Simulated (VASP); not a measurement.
# ScHg (Pm-3m) in VASP: a series of runs

ScHg is run at these levels: PBEsol; tasks: single point.

Everything below comes from runs of VASP 6.6.1. Logs are shortened: lines on timing, memory, paths and dates and some standing lists are left out, and cuts for length are marked.

## Step 1: The cell of the first run

The structure is cubic, space group Pm-3m (No. 221). Conventional cell: a = 3.451 Å, b = 3.451 Å, c = 3.451 Å, α = 90.00°, β = 90.00°, γ = 90.00°. Sc (site symmetry m-3m) has 8 Hg at 2.99 Å and 6 Sc at 3.45 Å within 3.9 Å. Within 3.9 Å of Hg (site symmetry m-3m) lie 8 Sc at 2.99 Å and 6 Hg at 3.45 Å.

## Step 2: Single point, PBEsol

Contents of INCAR:

```
PREC = Accurate
ENCUT = 520
EDIFF = 1E-6
ISMEAR = -1
SIGMA = 0.05
LREAL = F
LASPH = T
NELM = 60
ALGO = Normal
ISIF = 2
LWAVE = F
LCHARG = T
GGA = PS
LELF = T
LVHAR = T
NBANDS = 18
```

Contents of KPOINTS:

```
Automatic mesh
0
Gamma
  13 13 13
```

Contents of POSCAR:

```
ScHg
1.0
    3.4505392286      0.0000000000      0.0000000000
    0.0000000000      3.4505392286      0.0000000000
    0.0000000000      0.0000000000      3.4505392286
Sc Hg
1 1
Direct
    0.5000000000      0.5000000000      0.5000000000
    0.0000000000      0.0000000000      0.0000000000
```

Potentials or basis: VASP PAW PBE potentials, release 64 (Sc_sv, Hg).

Command:

```sh
$ cat potpaw_PBE.64/Sc_sv/POTCAR potpaw_PBE.64/Hg/POTCAR > POTCAR
$ mpirun -np 1 vasp_std > vasp.out
```

OUTCAR:

```text
PREC = Accurate
   ENCUT = 520
   EDIFF = 1E-6
   ISMEAR = -1
   LREAL = F
   LASPH = T
   NELM = 60
   ISIF = 2
   GGA = PS

 ion  position               nearest neighbor table
   1  0.500  0.500  0.500-   2 2.99   2 2.99   2 2.99   2 2.99   2 2.99   2 2.99   2 2.99   2 2.99

   2  0.000  0.000  0.000-   1 2.99   1 2.99   1 2.99   1 2.99   1 2.99   1 2.99   1 2.99   1 2.99

  LATTYP: Found a simple cubic cell.
 ALAT       =     3.4505392286

  Lattice vectors:

 A1 = (   3.4505392286,   0.0000000000,   0.0000000000)
 A2 = (   0.0000000000,   3.4505392286,   0.0000000000)
 A3 = (   0.0000000000,   0.0000000000,   3.4505392286)

Analysis of symmetry for initial positions (statically):
=====================================================================
 Subroutine PRICEL returns:
 Original cell was already a primitive cell.

 Routine SETGRP: Setting up the symmetry group for a
 simple cubic supercell.

 Subroutine GETGRP returns: Found 48 space group operations
 (whereof 48 operations were pure point group operations)
 out of a pool of 48 trial point group operations.

The static configuration has the point symmetry O_h .

Analysis of symmetry for dynamics (positions and initial velocities):
=====================================================================
 Subroutine PRICEL returns:
 Original cell was already a primitive cell.

 Routine SETGRP: Setting up the symmetry group for a
 simple cubic supercell.

 Subroutine GETGRP returns: Found 48 space group operations
 (whereof 48 operations were pure point group operations)
 out of a pool of 48 trial point group operations.

The dynamic configuration has the point symmetry O_h .

 Subroutine INISYM returns: Found 48 space group operations
 (whereof 48 operations are pure point group operations),
 and found     1 'primitive' translations

----------------------------------------------------------------------------------------

                                     Primitive cell

  volume of cell :      41.0829

  direct lattice vectors                    reciprocal lattice vectors
     3.450539229  0.000000000  0.000000000     0.289809776  0.000000000  0.000000000
     0.000000000  3.450539229  0.000000000     0.000000000  0.289809776  0.000000000
     0.000000000  0.000000000  3.450539229     0.000000000  0.000000000  0.289809776

  length of vectors
     3.450539229  3.450539229  3.450539229     0.289809776  0.289809776  0.289809776

  position of ions in fractional coordinates (direct lattice)
     0.500000000  0.500000000  0.500000000
     0.000000000  0.000000000  0.000000000

  ion indices of the primitive-cell ions
   primitive index   ion index
                 1           1
                 2           2

----------------------------------------------------------------------------------------

 KPOINTS: Automatic mesh

Automatic generation of k-mesh.
 Grid dimensions read from file:
 generate k-points for:   13   13   13

 Generating k-lattice:

  Cartesian coordinates                     Fractional coordinates (reciprocal lattice)
     0.022293060  0.000000000  0.000000000     0.076923077  0.000000000  0.000000000
     0.000000000  0.022293060  0.000000000     0.000000000  0.076923077  0.000000000
     0.000000000  0.000000000  0.022293060     0.000000000  0.000000000  0.076923077

  Length of vectors
     0.022293060  0.022293060  0.022293060

  Shift w.r.t. Gamma in fractional coordinates (k-lattice)
     0.000000000  0.000000000  0.000000000

 Subroutine IBZKPT returns following result:
 ===========================================

 Found     84 irreducible k-points:

 Following reciprocal coordinates:
            Coordinates               Weight
  0.000000  0.000000  0.000000      1.000000
  0.076923  0.000000  0.000000      6.000000
  0.153846  0.000000  0.000000      6.000000
  0.230769  0.000000  0.000000      6.000000
  0.307692  0.000000  0.000000      6.000000
  0.384615  0.000000  0.000000      6.000000
[... 16 lines left out ...]
  0.307692  0.307692  0.000000     12.000000
  0.384615  0.307692  0.000000     24.000000
 [... further k-points ...]
   k-points           NKPTS =     84   k-points in BZ     NKDIM =     84   number of bands    NBANDS=     18
   number of dos      NEDOS =    301   number of ions     NIONS =      2
   total plane-waves  NPLWV =  21952
   dimension x,y,z NGX =    28 NGY =   28 NGZ =   28
   dimension x,y,z NGXF=    56 NGYF=   56 NGZF=   56
   ions per type =               1   1
   NGX,Y,Z   is equivalent  to a cutoff of  13.49, 13.49, 13.49 a.u.
   NGXF,Y,Z  is equivalent  to a cutoff of  26.98, 26.98, 26.98 a.u.
 SYSTEM =  unknown system
   PREC   = accura    normal or accurate (medium, high low for compatibility)
   ISTART =      0    job   : 0-new  1-cont  2-samecut
   ICHARG =      2    charge: 1-file 2-atom 10-const
   ISPIN  =      1    spin polarized calculation?
   LNONCOLLINEAR =      F non collinear calculations
   LSORBIT =      F    spin-orbit coupling
   LASPH  =      T    aspherical Exc in radial PAW
   ENCUT  =  520.0 eV  38.22 Ry    6.18 a.u.   6.42  6.42  6.42*2*pi/ulx,y,z
   NELM   =     60;   NELMIN=  2; NELMDL= -5     # of ELM steps
   EDIFF  = 0.1E-05   stopping-criterion for ELM
   LREAL  =      F    real-space projection
   EDIFFG = 0.1E-04   stopping-criterion for IOM
   NSW    =      0    number of steps for IOM
   IBRION =     -1    ionic relax: 0-MD 1-quasi-New 2-CG
   NFREE  =      0    steps in history (QN), initial steepest desc. (CG)
   ISIF   =      2    stress and relaxation
   ISYM   =      2    0-nonsym 1-usesym 2-fastsym
   POTIM  = 0.5000    time-step for ionic-motion
   TEBEG  =    0.0;   TEEND  =   0.0 temperature during run
   PSTRESS=    0.0 pullay stress
   NELECT =      23.0000    total number of electrons
   NUPDOWN=      -1.0000    fix difference up-down
   EMIN   =  10.00;   EMAX   =-10.00  energy-range for DOS
   EFERMI =   0.00;   METHOD = LEGACY
   ISMEAR =    -1;   SIGMA  =   0.05  broadening in eV -4-tet -1-fermi 0-gaus
   EFERMI_NEDOS =   21; number of points for ismear=-14 and -15
   IALGO  =     38    algorithm
   IMIX   =      4    mixing-type and parameters
     AMIX     =   0.40;   BMIX     =  1.00
     AMIX_MAG =   1.60;   BMIX_MAG =  1.00
  volume/ion in A,a.u.               =      20.54       138.62
  Fermi-wavevector in a.u.,A,eV,Ry     =   1.349265  2.549740 24.769611  1.820515
  Thomas-Fermi vector in A             =   2.476866
   LORBIT       =      0    0 simple, 1 ext, 2 COOP (PROOUT), +10 PAW based schemes
   GGA     = PS    functional components
   LHFCALC =     F    Hartree Fock is set to
   AEXX    =    0.0000 exact exchange contribution
   IVDW    =     0    specifies the selected vdW correction
   LEPSILON=     F    determine dielectric tensor
   LRPA    =     F    only Hartree local field effects (RPA)
 non-spin polarized calculation
  energy-cutoff  :      520.00
  volume of cell :       41.08
 maximum number of plane-waves:      1141
 NGX is ok and might be reduce to    28
   NGX = 13   NGY = 13   NGZ = 13

 number of electron      22.9999993 magnetization

 Free energy of the ion-electron system (eV)
  ---------------------------------------------------
  ext. energy  EPLUGINS =         0.00000000
  ---------------------------------------------------
  free energy    TOTEN  =        -8.26096556 eV

  energy without entropy =       -8.24285778  energy(sigma->0) =       -8.25191167

 E-fermi :   4.6352     XC(G=0): -11.3054

 val. band max:        4.6314845927   @ k =   0.3846   0.0000   0.0000
 cond. band min:       4.6453558099   @ k =   0.3077   0.2308   0.1538
 fundamental gap:      0.0138712172
 Fermi energy:         4.6352314145

 k-point     1 :       0.0000    0.0000    0.0000
  band No.  band energies     occupation
      1     -45.1914      2.00000
      2     -23.8521      2.00000
      3     -23.8521      2.00000
      4     -23.8521      2.00000
      5      -4.1468      2.00000
      6      -3.4769      2.00000
[... 10 lines left out ...]
     17       9.6838      0.00000
     18       9.6838      0.00000

 k-point     2 :       0.0769    0.0000    0.0000
  band No.  band energies     occupation
      1     -45.1907      2.00000
      2     -23.8601      2.00000
      3     -23.8515      2.00000
      4     -23.8515      2.00000
      5      -4.0588      2.00000
      6      -3.4652      2.00000
[... 10 lines left out ...]
     17       9.9828      0.00000
     18       9.9828      0.00000

 k-point     3 :       0.1538    0.0000    0.0000
  band No.  band energies     occupation
      1     -45.1890      2.00000
      2     -23.8827      2.00000
      3     -23.8501      2.00000
      4     -23.8501      2.00000
      5      -3.8216      2.00000
      6      -3.4329      2.00000
[... 10 lines left out ...]
     17      10.7066      0.00000
     18      10.7066      0.00000

 k-point     4 :       0.2308    0.0000    0.0000
  band No.  band energies     occupation
      1     -45.1865      2.00000
      2     -23.9144      2.00000
      3     -23.8481      2.00000
      4     -23.8481      2.00000
      5      -3.5519      2.00000
      6      -3.3865      2.00000
[... 375 lines left out ...]
      4     -23.8370      2.00000
      5      -3.2713      2.00000
      6      -3.1670      2.00000
[... 10 lines left out ...]
     17      10.7201      0.00000
     18      12.8657      0.00000

 k-point    23 :       0.3077    0.3077    0.0000
  band No.  band energies     occupation
      1     -45.1769      2.00000
      2     -23.9379      2.00000
      3     -23.9311      2.00000
      4     -23.8375      2.00000
      5      -3.3156      2.00000
      6      -3.1846      2.00000
[... 10 lines left out ...]
     17       9.3092      0.00000
     18      13.4655      0.00000

 k-point    24 :       0.3846    0.3077    0.0000
  band No.  band energies     occupation
      1     -45.1749      2.00000
      2     -23.9602      2.00000
      3     -23.9305      2.00000
      4     -23.8350      2.00000
      5      -3.3136      2.00000
      6      -3.2600      2.00000
[... 10 lines left out ...]
     17       9.5179      0.00000
     18      12.4646      0.00000

 [... further k-points ...]

------------------------ aborting loop because EDIFF is reached ----------------------------------------

  FORCE on cell =-STRESS in cart. coord.  units (eV):
  Direction    XX          YY          ZZ          XY          YZ          ZX
  --------------------------------------------------------------------------------------
  -------------------------------------------------------------------------------------
  Total        0.3941688      0.3941688      0.3941688      0.0000000     -0.0000000     -0.0000000
  in kB       15.3720541     15.3720541     15.3720541      0.0000000     -0.0000000     -0.0000000
  external PRESSURE =      15.3720541 kB  Pullay stress =       0.0000000 kB

 VOLUME and BASIS-vectors are now :
 -----------------------------------------------------------------------------
  energy-cutoff  :      520.00
  volume of cell :       41.08
      direct lattice vectors                 reciprocal lattice vectors
     3.450539229  0.000000000  0.000000000     0.289809776  0.000000000  0.000000000
     0.000000000  3.450539229  0.000000000     0.000000000  0.289809776  0.000000000
     0.000000000  0.000000000  3.450539229     0.000000000  0.000000000  0.289809776

 POSITION                                       TOTAL-FORCE (eV/Angst)
 -----------------------------------------------------------------------------------
      1.72527      1.72527      1.72527         0.000000      0.000000      0.000000
      0.00000      0.00000      0.00000         0.000000      0.000000      0.000000
 -----------------------------------------------------------------------------------
    total drift:                                0.000000      0.000000      0.000000

  FREE ENERGIE OF THE ION-ELECTRON SYSTEM (eV)
  ---------------------------------------------------
  free  energy   TOTEN  =        -8.2609655604 eV

  energy  without entropy=       -8.2428577805  energy(sigma->0) =       -8.25191167
```

Wall time 21 s (1 thread of Intel Xeon 6975P-C (Granite Rapids), shared host); peak memory 0.2 GiB.

Results:

* Free energy: -8.2610 eV
* Pressure: 1.5 GPa
* Band gap on the k mesh: zero (an odd number of electrons rules out a gap without spin polarisation)

Caveat: the PAW data sets were made with another functional, which shifts forces and pressure a little; spin-orbit coupling is left out, which moves the levels of the heavy elements.

## Step 3: Single point, PBEsol

This run uses another cell than the first one, of 20.85 Å³/atom.

Contents of INCAR:

```
SYSTEM = ScHg
PREC = Accurate
ENCUT = 520
EDIFF = 1E-7
ISMEAR = -1
SIGMA = 0.05
LREAL = .FALSE.
LASPH = .TRUE.
NELM = 100
ALGO = Normal
ISIF = 2
LWAVE = .FALSE.
LCHARG = .TRUE.
GGA = PS
LELF = .TRUE.
LVHAR = .TRUE.
NBANDS = 18
```

Contents of KPOINTS:

```
Automatic mesh
0
G
  13 13 13
  0 0 0
```

Contents of POSCAR:

```
ScHg
1.0
    3.4679664900      0.0000000000      0.0000000000
    0.0000000000      3.4679664900      0.0000000000
    0.0000000000      0.0000000000      3.4679664900
Sc Hg
1 1
Direct
    0.5000000000      0.5000000000      0.5000000000
    0.0000000000      0.0000000000      0.0000000000
```

Potentials or basis: VASP PAW PBE potentials, release 64 (Sc_sv, Hg).

Command:

```sh
$ cat potpaw_PBE.64/Sc_sv/POTCAR potpaw_PBE.64/Hg/POTCAR > POTCAR
$ mpirun -np 1 vasp_std > vasp.out
```

Run time: 23 s. Hardware: 1 thread of Intel Xeon 6975P-C (Granite Rapids), shared host; peak memory 0.21 GiB.

The run converged. Its results:

- Free energy: -8.2647 eV
- Pressure: 0.2 GPa
- Band gap on the k mesh: zero (an odd number of electrons rules out a gap without spin polarisation)

Levels at points of the mesh, in eV from the Fermi level:
```
           k point  band 8  band 9  band 10  band 11  band 12  band 13  band 14  band 15  band 16  band 17
(0.00, 0.00, 0.00)   -7.18   -7.18    -7.18     0.32     0.32     2.50     2.50     2.50     4.99     4.99
```

Caveat: the PAW data sets were made with another functional, which shifts forces and pressure a little; spin-orbit coupling is left out, which moves the levels of the heavy elements.

## Step 4: Single point, PBEsol

This run uses another cell than the first one, of 20.85 Å³/atom.

Contents of INCAR:

```
  ALGO = Normal
  EDIFF = 1E-7
  ENCUT = 520
  GGA = PS
  ISIF = 2
  ISMEAR = -1
  LASPH = True
  LCHARG = False
  LREAL = False
  LWAVE = False
  NBANDS = 18
  NELM = 100
  PREC = Accurate
  SIGMA = 0.05
```

Contents of KPOINTS:

```
k-points
0
Gamma
  13 13 13
```

POSCAR is that of step 3.

Potentials or basis: VASP PAW PBE potentials, release 64 (Sc_sv, Hg).

Command:

```sh
$ cat potpaw_PBE.64/Sc_sv/POTCAR potpaw_PBE.64/Hg/POTCAR > POTCAR
$ mpirun -np 1 vasp_std > vasp.out
```

OUTCAR:

```text
EDIFF = 1E-7
   ENCUT = 520
   GGA = PS
   ISIF = 2
   ISMEAR = -1
   LASPH = True
   LREAL = False
   NELM = 100
   PREC = Accurate

 ion  position               nearest neighbor table
   1  0.500  0.500  0.500-   2 3.00   2 3.00   2 3.00   2 3.00   2 3.00   2 3.00   2 3.00   2 3.00

   2  0.000  0.000  0.000-   1 3.00   1 3.00   1 3.00   1 3.00   1 3.00   1 3.00   1 3.00   1 3.00

  LATTYP: Found a simple cubic cell.
 ALAT       =     3.4679664900

[... 692 lines left out ...]

------------------------ aborting loop because EDIFF is reached ----------------------------------------

  FORCE on cell =-STRESS in cart. coord.  units (eV):
  Direction    XX          YY          ZZ          XY          YZ          ZX
  --------------------------------------------------------------------------------------
  -------------------------------------------------------------------------------------
  Total        0.0440969      0.0440969      0.0440969      0.0000000      0.0000000      0.0000000
  in kB        1.6939224      1.6939224      1.6939224      0.0000000      0.0000000      0.0000000
  external PRESSURE =       1.6939224 kB  Pullay stress =       0.0000000 kB

 VOLUME and BASIS-vectors are now :
 -----------------------------------------------------------------------------
  energy-cutoff  :      520.00
  volume of cell :       41.71
      direct lattice vectors                 reciprocal lattice vectors
     3.467966490  0.000000000  0.000000000     0.288353421  0.000000000  0.000000000
     0.000000000  3.467966490  0.000000000     0.000000000  0.288353421  0.000000000
     0.000000000  0.000000000  3.467966490     0.000000000  0.000000000  0.288353421

 POSITION                                       TOTAL-FORCE (eV/Angst)
 -----------------------------------------------------------------------------------
      1.73398      1.73398      1.73398         0.000000      0.000000      0.000000
      0.00000      0.00000      0.00000         0.000000      0.000000      0.000000
 -----------------------------------------------------------------------------------
    total drift:                                0.000000      0.000000      0.000000

  FREE ENERGIE OF THE ION-ELECTRON SYSTEM (eV)
  ---------------------------------------------------
  free  energy   TOTEN  =        -8.2647152694 eV

  energy  without entropy=       -8.2466717073  energy(sigma->0) =       -8.25569349
```

Run time: 24 s. Hardware: 1 thread of Intel Xeon 6975P-C (Granite Rapids), shared host; peak memory 0.2 GiB.

Results:

* Free energy: -8.2647 eV
* Pressure: 0.2 GPa
* Band gap on the k mesh: zero (an odd number of electrons rules out a gap without spin polarisation)

Caveat: the PAW data sets were made with another functional, which shifts forces and pressure a little; spin-orbit coupling is left out, which moves the levels of the heavy elements.

(Part 1 of 2 ends here.)
